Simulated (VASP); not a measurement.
# Beryllium: energy above the fitted minimum against volume, fitted and tested on a withheld row

System: Beryllium, 2 Be in the cell, space group P6_3/mmc. From the study “A VASP study of Beryllium (PBEsol): structure first, properties next”.

Method: Birch-Murnaghan fit, PBEsol; plane waves and PAW (VASP 6.6.1). Modes at Γ alone can't show that the crystal is stable at other wave vectors. All values are for a static lattice at zero temperature.

Results; the value marked ? is withheld:

```
volume (Å³/atom)  energy above the fitted minimum (eV/atom)
          7.3911                                    0.01243
          7.5483                                    0.00546
          7.7056                                    0.00140
          7.8628                                          ?
          8.0201                                    0.00105
          8.1774                                    0.00433
          8.3346                                    0.00967
```

Fit the rows given and predict the energy above the fitted minimum at volume = 7.8628 Å³/atom.

**Law.** Energy against volume follows the Birch–Murnaghan form, which is a polynomial in the Eulerian strain: third order, a cubic in t = (V/7.8628)^(−2/3) − 1. In symbols, E = c0 + c1 t + c2 t² + c3 t³, with energy above the fitted minimum in eV/atom.

**Fit.** Least squares on 6 rows gives c0 = 2.4716e-6, c1 = 0.0105758, c2 = 6.85106 and c3 = -2.21179.

```
volume (Å³/atom)          t  computed       fit  computed − fit
          7.3911   0.042106   0.01243  0.012429        0.000001
          7.5483   0.027587   0.00546  0.005462       -0.000002
          7.7056   0.013555   0.00140  0.001399        0.000001
          8.0201  -0.013119   0.00105  0.001048        0.000002
          8.1774  -0.025815   0.00433  0.004333       -0.000003
          8.3346  -0.038104   0.00967  0.009669        0.000001
```

The slope vanishes at t = -7.72e-4, so the minimum lies at V = 7.8628 × (1 + t)^(−3/2) = 7.872 Å³/atom. There B = V d²E/dV² = (4/9)(1 + t)² (d²E/dt²) / V = 124 GPa.

**Prediction.** At volume = 7.8628 Å³/atom, t = 0, so the law predicts 0.000002 eV/atom. The computed value is 0.00001 eV/atom, 0.000008 above the prediction. The row lies between fitted rows, so this is an interpolation. The miss is 4 times the rms residual of the fit, 0.000002.

Measured cost of this study's runs, whether or not they are used above (VASP, PBEsol, Be, 2 atoms, cutoff 400 eV), all on 2 MPI ranks of AMD EPYC 7R13 (Zen 3), shared host:

| run | k-mesh | runs | wall time |
| --- | --- | --- | --- |
| cell relaxation | 13×13×8 | 2 | 6.6 to 13 s each |
| SCF | 13×13×8 | 8 | 7.6 to 9.8 s each |
| SCF and bands | 13×13×8 | 1 | 20 s |
| SCF and DOS | 20×20×11 | 1 | 27 s |

[Lines on the potential files, build, host, timing and source positions are cut from VASP's logs without a mark.]

[Logs are printed without paths, hosts, clocks, repeated set-up lines and the standing remarks that a program may print on its own settings, such as how far it seeks lower states.]

[Hosts, paths, dates, database ids (printed as entryN), source tags and the programs' standing remarks are cut or masked in the printed files.]

[A measured line is paired with the nearest computed mode of its activity, which favours agreement.]

[In band tables of VASP the shares of atoms and orbitals are scaled to a sum of 1 inside the atoms' spheres.]
